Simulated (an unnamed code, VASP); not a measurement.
# WS2 in two plane-wave programs, part 2 of 2

Aim: how closely do two programs agree when they are given the same cell, functional and k mesh? The cell is taken from a series of runs on this material, whose earlier steps may have relaxed, scaled, displaced or heated it; both programs get it as it stands.

VASP 6.6.1 and the unnamed code.

So far: The starting structure; the unnamed code: relaxation of cell and atoms, PBEsol, pair 1.

## 3. VASP: relaxation of cell and atoms, PBEsol, pair 1

Level of this step: PBEsol, no spin polarisation; plane waves and PAW (W, S) (VASP).

The same cell, functional, mesh and smearing now go to VASP, with its own data sets.

Lines of VASP's logs that name or quote its potential files are left out.

INCAR reads:

```
SYSTEM = WS2
PREC = Accurate
ENCUT = 600
EDIFF = 1E-07
NELM = 120
ISMEAR = 0
SIGMA = 0.1
LREAL = .FALSE.
ALGO = Normal
GGA = PS
NBANDS = 24
LASPH = .TRUE.
LORBIT = 11
LWAVE = .FALSE.
LCHARG = .FALSE.
ISIF = 3
IBRION = 2
NSW = 80
EDIFFG = -0.005
GGA_COMPAT = .FALSE.
NELMIN = 4
EFERMI = MIDGAP
KPAR = 2
```

POSCAR reads:

```
WS2
1.0
    3.1800000000      0.0000000000      0.0000000000
   -1.5900000000      2.7539610000      0.0000000000
    0.0000000000      0.0000000000     12.5000000000
W S
2 4
Direct
    0.3333333333      0.6666666667      0.2500000000
    0.6666666667      0.3333333333      0.7500000000
    0.3333333333      0.6666666667      0.6200000000
    0.6666666667      0.3333333333      0.1200000000
    0.3333333333      0.6666666667      0.8800000000
    0.6666666667      0.3333333333      0.3800000000
```

KPOINTS reads:

```
Automatic mesh
0
Gamma
9 9 2
0 0 0
```

The projector-augmented-wave data sets are W and S (PBE family, release 64).

On the command line:

```bash
> mpirun -np 2 vasp_std
```

Numbers of over 12 decimals in the logs are rounded to 6 here.

Output:

```text
[banner, memory and clock lines left out]
running    2 mpi-ranks, on    1 nodes
 distrk:  each k-point on    1 cores,    2 groups
 distr:  one band on    1 cores,    1 groups

 POSCAR found type information on POSCAR W S
 POSCAR found :  2 types and       6 ions
|                                                                             |
|               ----> ADVICE to this user running VASP <----                  |
|                                                                             |
|     You enforced a specific xc type in the INCAR file but a different       |
|     [... a line on the potential file left out ...]
|     I HOPE YOU KNOW WHAT YOU ARE DOING!                                     |
|                                                                             |

 LDA part: xc-table for (Slater+PW92), standard interpolation
 POSCAR, INCAR and KPOINTS ok, starting setup
 FFT: planning ... GRIDC
 FFT: planning ... GRID_SOFT
 FFT: planning ... GRID
 WAVECAR not read
 entering main loop
       N       E                     dE             d eps       ncg     rms          rms(c)
DAV:   1     0.203692448041E+03    0.20369E+03   -0.17689E+04  1152   0.149E+03
DAV:   2    -0.354639487841E+02   -0.23916E+03   -0.23056E+03  1528   0.302E+02
DAV:   3    -0.529474098068E+02   -0.17483E+02   -0.17351E+02  1616   0.759E+01
DAV:   4    -0.533205217347E+02   -0.37311E+00   -0.37221E+00  1544   0.121E+01
DAV:   5    -0.533293400073E+02   -0.88183E-02   -0.88125E-02  1648   0.178E+00    0.367E+01
DAV:   6    -0.509607680632E+02    0.23686E+01   -0.11932E+01  1720   0.169E+01    0.163E+01
DAV:   7    -0.506564981293E+02    0.30427E+00   -0.47181E+00  1544   0.121E+01    0.894E+00
DAV:   8    -0.504509495493E+02    0.20555E+00   -0.65389E-01  1624   0.507E+00    0.136E+00
DAV:   9    -0.504467190780E+02    0.42305E-02   -0.93728E-02  1632   0.162E+00    0.574E-01
DAV:  10    -0.504449460608E+02    0.17730E-02   -0.12917E-02  1616   0.668E-01    0.377E-01
DAV:  11    -0.504448621623E+02    0.83899E-04   -0.22277E-03  1600   0.261E-01    0.126E-01
DAV:  12    -0.504448008958E+02    0.61266E-04   -0.61860E-04  1632   0.158E-01    0.638E-02
DAV:  13    -0.504448065068E+02   -0.56110E-05   -0.31587E-05  1520   0.365E-02    0.197E-02
DAV:  14    -0.504448069159E+02   -0.40912E-06   -0.98473E-06  1656   0.164E-02    0.774E-03
DAV:  15    -0.504448070393E+02   -0.12338E-06   -0.14152E-06  1592   0.751E-03    0.541E-03
DAV:  16    -0.504448070618E+02   -0.22528E-07   -0.10270E-07  1032   0.206E-03
   1 F= -.50444807E+02 E0= -.50444807E+02  d E =-.504448E+02
[... from here on, the cycles between the ionic steps are left out ...]
   2 F= -.49315606E+02 E0= -.49315606E+02  d E =0.112920E+01
  12 F= -.50670958E+02 E0= -.50670958E+02  d E =-.568230E-02
  13 F= -.50671149E+02 E0= -.50671149E+02  d E =-.587237E-02
  14 F= -.50671463E+02 E0= -.50671463E+02  d E =-.314408E-03
  15 F= -.50672091E+02 E0= -.50672091E+02  d E =-.942641E-03
  16 F= -.50672087E+02 E0= -.50672087E+02  d E =-.938652E-03
  17 F= -.50672290E+02 E0= -.50672290E+02  d E =-.114169E-02
  18 F= -.50672437E+02 E0= -.50672437E+02  d E =-.147187E-03
  19 F= -.50672438E+02 E0= -.50672438E+02  d E =-.147607E-03
 curvature:  -1.50 expect dE=-0.915E-04 dE for cont linesearch -0.234E-08
 trial: gam= 0.08849 g(F)=  0.652E-06 g(S)=  0.605E-04 ort = 0.244E-05 (trialstep = 0.461E+00)
 search vector abs. value=  0.913E-04
 bond charge predicted
       N       E                     dE             d eps       ncg     rms          rms(c)
DAV:   1    -0.506724811522E+02   -0.43339E-04   -0.11069E-03  1224   0.178E-01    0.488E-02
DAV:   2    -0.506724606593E+02    0.20493E-04   -0.60074E-05  1392   0.429E-02    0.323E-02
DAV:   3    -0.506724537328E+02    0.69265E-05   -0.21416E-05  1432   0.271E-02    0.861E-03
DAV:   4    -0.506724529647E+02    0.76812E-06   -0.22530E-06  1504   0.826E-03    0.465E-03
DAV:   5    -0.506724527858E+02    0.17889E-06   -0.25374E-07   928   0.284E-03    0.317E-03
DAV:   6    -0.506724523567E+02    0.42909E-06   -0.75643E-08   704   0.213E-03    0.736E-04
DAV:   7    -0.506724522444E+02    0.11233E-06   -0.50021E-08   688   0.135E-03    0.527E-04
DAV:   8    -0.506724522335E+02    0.10888E-07   -0.13048E-08   672   0.709E-04
  20 F= -.50672452E+02 E0= -.50672452E+02  d E =-.143739E-04
 trial-energy change:   -0.000014  1 .order   -0.000015   -0.000028   -0.000002
 step:   0.5193(harm=  0.5044)  dis= 0.00025  next Energy=   -50.672452 (dE=-0.145E-04)
 reached required accuracy - stopping structural energy minimisation
```

OUTCAR, selected parts (step 3):

```text
ion  position               nearest neighbor table
   1  0.333  0.667  0.250-   4 2.45   6 2.45   4 2.45   6 2.45   4 2.45   6 2.45
   2  0.667  0.333  0.750-   3 2.45   5 2.45   3 2.45   5 2.45   3 2.45   5 2.45
   3  0.333  0.667  0.620-   2 2.45   2 2.45   2 2.45
   4  0.667  0.333  0.120-   1 2.45   1 2.45   1 2.45
   5  0.333  0.667  0.880-   2 2.45   2 2.45   2 2.45
   6  0.667  0.333  0.380-   1 2.45   1 2.45   1 2.45

  LATTYP: Found a hexagonal cell.
 ALAT       =     3.1800000000
 C/A-ratio  =     3.9308176101

 Subroutine GETGRP returns: Found 24 space group operations
 (whereof 12 operations were pure point group operations)

The static configuration has the point symmetry D_3d.
 The point group associated with its full space group is D_6h.

 Found     24 irreducible k-points:

   k-points           NKPTS =     24   k-points in BZ     NKDIM =     24   number of bands    NBANDS=     24

   dimension x,y,z NGX =    28 NGY =   28 NGZ =  100
   dimension x,y,z NGXF=    56 NGYF=   56 NGZF=  200

   ENCUT  =  600.0 eV  44.10 Ry    6.64 a.u.   6.35  6.35 24.97*2*pi/ulx,y,z

   NELECT =      36.0000    total number of electrons

 k-points in reciprocal lattice and weights: Automatic mesh
   0.00000000  0.00000000  0.00000000       0.006
   0.11111111  0.00000000  0.00000000       0.037
   0.22222222 -0.00000000  0.00000000       0.037
   0.33333333 -0.00000000  0.00000000       0.037
   0.44444444 -0.00000000  0.00000000       0.037
   0.11111111  0.11111111  0.00000000       0.037
   0.22222222  0.11111111  0.00000000       0.074
   0.33333333  0.11111111  0.00000000       0.074
   0.44444444  0.11111111  0.00000000       0.037
[...]
0.33333333  0.22222222  0.50000000       0.074
   0.33333333  0.33333333  0.50000000       0.012

 average (electrostatic) potential at core
       1 -39.8647       2 -39.8647       3 -86.0343       4 -86.0343       5 -86.0343
       6 -86.0343

 E-fermi :   6.5137

 k-point     1 :       0.0000    0.0000    0.0000
  band No.  band energies     occupation
    ...
     14       3.8612      2.00000
     15       3.8612      2.00000
     16       4.2762      2.00000
     17       4.7770      2.00000
     18       5.8962      2.00000
     19       8.3979      0.00000
     20       8.3979      0.00000
     21       8.4062      0.00000
     22       8.4062      0.00000
     23       8.5050      0.00000
    ...

 k-point     2 :       0.1111    0.0000    0.0000
  band No.  band energies     occupation
    ...
     14       3.5427      2.00000
     15       3.8482      2.00000
     16       4.5826      2.00000
     17       4.7907      2.00000
     18       5.5675      2.00000
     19       8.0134      0.00000
     20       8.2280      0.00000
     21       8.3061      0.00000
     22       8.3245      0.00000
     23       8.3394      0.00000
    ...

 k-point     3 :       0.2222   -0.0000    0.0000
  band No.  band energies     occupation
    ...
     14       3.3170      2.00000
     15       3.5388      2.00000
     16       4.2413      2.00000
     17       4.5468      2.00000
     18       4.7045      2.00000
     19       7.3723      0.00000
     20       7.9973      0.00000
     21       8.1588      0.00000
     22       8.2296      0.00000
     23       8.3537      0.00000
    ...

  Total        0.0052168      0.0052168     -0.0211530      0.0000000      0.0000000      0.0000000
  in kB        0.0769183      0.0769183     -0.3118886      0.0000000      0.0000000      0.0000000
  external PRESSURE =      -0.0526840 kB  Pullay stress =       0.0000000 kB

  energy-cutoff  :      600.00
  volume of cell :      108.66
      direct lattice vectors                 reciprocal lattice vectors
     3.142504915 -0.000000000  0.000000000     0.318217482  0.183722935 -0.000000000
    -1.571252457  2.721489296 -0.000000000     0.000000000  0.367445869 -0.000000000
     0.000000000  0.000000000 12.705744132    -0.000000000  0.000000000  0.078704560

 POSITION                                       TOTAL-FORCE (eV/Angst)
 -----------------------------------------------------------------------------------
     -0.00000      1.81433      3.17644        -0.000000      0.000000     -0.000000
      1.57125      0.90716      9.52931         0.000000     -0.000000     -0.000000
     -0.00000      1.81433      7.96126        -0.000000      0.000000      0.001202
      1.57125      0.90716      1.60839         0.000000     -0.000000      0.001202
     -0.00000      1.81433     11.09735        -0.000000      0.000000     -0.001202
      1.57125      0.90716      4.74448        -0.000000     -0.000000     -0.001202
 -----------------------------------------------------------------------------------
    total drift:                               -0.000000      0.000000     -0.000000

  FREE ENERGIE OF THE ION-ELECTRON SYSTEM (eV)
  ---------------------------------------------------
  free  energy   TOTEN  =       -50.6724522335 eV

  energy  without entropy=      -50.6724522335  energy(sigma->0) =      -50.67245223

 reached required accuracy - stopping structural energy minimisation

 total charge
# of ion       s       p       d       tot
------------------------------------------
    1        0.570   0.731   4.315   5.616
    2        0.570   0.731   4.315   5.616
    3        1.354   2.346   0.000   3.699
    4        1.354   2.346   0.000   3.699
    5        1.354   2.346   0.000   3.699
    6        1.354   2.346   0.000   3.699
--------------------------------------------------
tot          6.553  10.845   8.631  26.030

[... 3 further parts left out ...]
```

CONTCAR:

```
WS2
   1.00000000000000
     3.1425049146881645   -0.0000000000000000    0.0000000000000000
    -1.5712524573440823    2.7214892958068440   -0.0000000000000000
     0.0000000000000000    0.0000000000000000   12.7057441318962301
  W               S
     2     4
Direct
     0.3333333332999970    0.6666666667000030    0.2500000000000000
     0.6666666667000030    0.3333333332999970    0.7500000000000000
     0.3333333332999970    0.6666666667000030    0.6265875812310165
     0.6666666667000030    0.3333333332999970    0.1265875812310167
     0.3333333332999970    0.6666666667000030    0.8734124187689835
     0.6666666667000030    0.3333333332999970    0.3734124187689833
```

This run has no spin polarisation, so a moment on W, if there is one, isn't seen. The data set W keeps the semicore shell frozen, which is cheaper and a little less accurate. The run keeps the 24 symmetry operations of its start, so it cannot find a distortion of lower symmetry.

## 4. Side by side

Known differences besides the potentials themselves: the data sets hold 52 valence electrons in the unnamed code (on its default PAW (the set named soft_2) files) and 36 in VASP; the cutoff is 420 eV in the unnamed code and 600 eV in VASP; the unnamed code makes its cores anew for this functional, VASP keeps those of its PBE data sets; the unnamed code adds a Pulay correction to the stress that steers its cell, VASP none. Total energies have different zeros and are not compared.

Both answers:

| quantity | unnamed code | VASP | difference |
| --- | --- | --- | --- |
| volume (Å³) | 107.72 | 108.66 | -0.87 % |
| edge a after relaxation, in the typed setting (Å) | 3.142 | 3.143 | -0.01 % |
| edge c after relaxation, in the typed setting (Å) | 12.597 | 12.706 | -0.86 % |

## 5. The unnamed code: relaxation of cell and atoms, PBEsol, pair 2

The relaxed volume is the usual yardstick between codes: in a stiff, nearly cubic crystal its relative difference is about their pressure difference at one cell divided by the bulk modulus.

The cell is taken from a series of runs on this material, whose earlier steps may have relaxed, scaled, displaced or heated it; both programs get it as it stands.

input.yaml reads:

```yaml
crystal:
  lattice:
    - [3.1423217149, 0.0, 0.0]
    - [-1.5711608574, 2.721330432, 0.0]
    - [0.0, 0.0, 12.5966791603]
  atoms:
    - { symbol: W, position: [0.3333333333, 0.6666666667, 0.25] }
    - { symbol: W, position: [0.6666666667, 0.3333333333, 0.75] }
    - { symbol: S, position: [0.3333333333, 0.6666666667, 0.6252831243] }
    - { symbol: S, position: [0.6666666667, 0.3333333333, 0.1252831243] }
    - { symbol: S, position: [0.3333333333, 0.6666666667, 0.8747168757] }
    - { symbol: S, position: [0.6666666667, 0.3333333333, 0.3747168757] }
kpoints:
  mp_grid: { grid: [9, 9, 2] }
hamiltonian:
  xc: pbesol
scf:
  occupations: { method: gaussian, width: 0.02 }
output:
  forces: true
  stress: true
  eigenvalues: true
relax:
  adjacent_minimum: "off"
  f_tol: 0.005
  max_steps: 80
  cell: { stress_tol: 0.05 }
```

On the command line:

```bash
> dft run input.yaml --threads 4 --pin off --max-ram 14336MiB --backend cpu --events-out ev --progress --plain --runs-dir out
```

Output:

```text
[...]
Crystal: 6 atoms, lattice volume = 107.718 Å³
Basis set: ecut = 420 eV, 2071 PW (Γ), exchange–correlation on 48×48×180 points (8 copies of the dense FFT grid, shifted against one another)
Bands: 32, of which v1, the nominal top of the filled ones, is band 26 counted from 1 (25 counted from 0)
Symmetry: 24 space group operations
[...]
k-points: 24 of 162
[...]
- [3.146068, -2.890193385715415e-11, 0.0]
    - [-1.573034, 2.724575, 0.0]
    - [0.0, 0.0, 12.696272]
  atoms:
    - { symbol: W, position: [0.333333, 0.666667, 0.250000] }
    - { symbol: W, position: [0.666667, 0.333333, 0.750000] }
    - { symbol: S, position: [0.333333, 0.666667, 0.626546] }
    - { symbol: S, position: [0.666667, 0.333333, 0.126546] }
    - { symbol: S, position: [0.333333, 0.666667, 0.873454] }
    - { symbol: S, position: [0.666667, 0.333333, 0.373454] }
[key lines of the parts left out:]
SCF converged after 5 iterations
Free energy (F): -24058.159535 eV
Fermi energy:    11.728013 eV
P = ⅓ Tr σ = 0.0263 GPa (0.263 kbar)
```

Elapsed: 8.3 s, on 4 threads of Arm Neoverse V1, shared host; peak memory 0.46 GiB.

## 6. VASP: relaxation of cell and atoms, PBEsol, pair 2

The same cell, functional, mesh and smearing now go to VASP, with its own data sets.

INCAR: that of step 3 with these lines changed.

```diff
@@ -6,3 +6,3 @@
 ISMEAR = 0
-SIGMA = 0.1
+SIGMA = 0.02
 LREAL = .FALSE.
```

POSCAR reads:

```
WS2
1.0
    3.1423220000      0.0000000000      0.0000000000
   -1.5711610000      2.7213300000      0.0000000000
    0.0000000000      0.0000000000     12.5966790000
W S
2 4
Direct
    0.3333333333      0.6666666667      0.2500000198
    0.6666666667      0.3333333333      0.7499999802
    0.3333333333      0.6666666667      0.6252831401
    0.6666666667      0.3333333333      0.1252831004
    0.3333333333      0.6666666667      0.8747168996
    0.6666666667      0.3333333333      0.3747168599
```

KPOINTS is that of step 3.

On the command line:

```bash
> mpirun -np 2 vasp_std
```

Output:

```text
[banner, memory and clock lines left out]
running    2 mpi-ranks, on    1 nodes
[...]
[... a notice as in an earlier step ...]

 LDA part: xc-table for (Slater+PW92), standard interpolation
 POSCAR, INCAR and KPOINTS ok, starting setup
[...]
entering main loop
       N       E                     dE             d eps       ncg     rms          rms(c)
DAV:   1     0.209741309153E+03    0.20974E+03   -0.17809E+04  1152   0.150E+03
DAV:   2    -0.337646237478E+02   -0.24351E+03   -0.23445E+03  1488   0.304E+02
DAV:   3    -0.529073277935E+02   -0.19143E+02   -0.18990E+02  1608   0.787E+01
DAV:   4    -0.533156911463E+02   -0.40836E+00   -0.40726E+00  1520   0.126E+01
[...]
DAV:  14    -0.506713921171E+02    0.68198E-06   -0.34583E-06  1728   0.957E-03    0.539E-03
DAV:  15    -0.506713923513E+02   -0.23426E-06   -0.40657E-07  1472   0.428E-03    0.532E-03
DAV:  16    -0.506713924227E+02   -0.71390E-07   -0.64598E-08   968   0.144E-03
   1 F= -.50671392E+02 E0= -.50671392E+02  d E =-.506714E+02
[... from here on, the cycles between the ionic steps are left out ...]
   2 F= -.50670294E+02 E0= -.50670294E+02  d E =0.109851E-02
   3 F= -.50671683E+02 E0= -.50671683E+02  d E =-.291054E-03
   4 F= -.50671758E+02 E0= -.50671758E+02  d E =-.746205E-04
   5 F= -.50671767E+02 E0= -.50671767E+02  d E =-.839663E-04
   6 F= -.50671838E+02 E0= -.50671838E+02  d E =-.710466E-04
   7 F= -.50672010E+02 E0= -.50672010E+02  d E =-.242861E-03
   8 F= -.50672180E+02 E0= -.50672180E+02  d E =-.412104E-03
   9 F= -.50672231E+02 E0= -.50672231E+02  d E =-.519302E-04
  10 F= -.50672253E+02 E0= -.50672253E+02  d E =-.738397E-04
[...]
reached required accuracy - stopping structural energy minimisation
```

Parts of OUTCAR (step 6):

```text
  Total       -0.0236459     -0.0236459     -0.0087901      0.0000000      0.0000000      0.0000000
  in kB       -0.3494408     -0.3494406     -0.1299004      0.0000000      0.0000000      0.0000000
  external PRESSURE =      -0.2762606 kB  Pullay stress =       0.0000000 kB

 POSITION                                       TOTAL-FORCE (eV/Angst)
 -----------------------------------------------------------------------------------
     -0.00000      1.81455      3.16842         0.000000      0.000000     -0.000000
      1.57145      0.90728      9.50527         0.000000      0.000000     -0.000000
     -0.00000      1.81455      7.93729         0.000000      0.000000      0.004336
      1.57145      0.90728      1.60044        -0.000000     -0.000000      0.004336
     -0.00000      1.81455     11.07325         0.000000     -0.000000     -0.004336
      1.57145      0.90728      4.73640        -0.000000     -0.000000     -0.004336
 -----------------------------------------------------------------------------------
    total drift:                               -0.000006     -0.000011      0.000001

  FREE ENERGIE OF THE ION-ELECTRON SYSTEM (eV)
  ---------------------------------------------------
  free  energy   TOTEN  =       -50.6722533868 eV

  energy  without entropy=      -50.6722533868  energy(sigma->0) =      -50.67225339

[... 2 parts as in an earlier step ...]

[... 2 further parts left out ...]
[key lines of the parts left out:]
E-fermi :   6.5429
```

## 7. Side by side

What differs besides the data sets and the points named for the pairs above, as far as they apply: the data sets hold 52 valence electrons in the unnamed code (on its default PAW (the set named soft_2) files) and 36 in VASP. Total energies have different zeros and are not compared.

Compared:

| quantity | unnamed code | VASP | difference |
| --- | --- | --- | --- |
| volume (Å³) | 108.83 | 108.42 | +0.38 % |
| edge a after relaxation, in the typed setting (Å) | 3.146 | 3.143 | +0.10 % |
| edge c after relaxation, in the typed setting (Å) | 12.696 | 12.674 | +0.18 % |

## 8. Summary of results

| Quantity | Value |
| --- | --- |
| difference in volume (relaxation of cell and atoms, PBEsol, pair 1) | -0.87 % |
| difference in volume (relaxation of cell and atoms, PBEsol, pair 2) | 0.38 % |

**Reading.** The difference in volume is -0.87 % (relaxation of cell and atoms, PBEsol, pair 1), within the 1.2 % picked in this series as the mark of a large difference, as far as the stopping tolerances let one tell. The data sets hold unlike numbers of valence electrons (52 in the unnamed code and 36 in VASP), so part of the differences may come from the potentials. How closely two codes agree says nothing of how well the functional describes the real material.

[Lines on the potential files, build, host, timing and source positions are cut from VASP's logs without a mark.]

[Logs are printed without paths, hosts, clocks, repeated set-up lines and the standing remarks that a program may print on its own settings, such as how far it seeks lower states.]

[Hosts, paths, dates, database ids (printed as entryN), source tags and the programs' standing remarks are cut or masked in the printed files.]

[VASP runs that did not converge can be left out without a line of their own.]
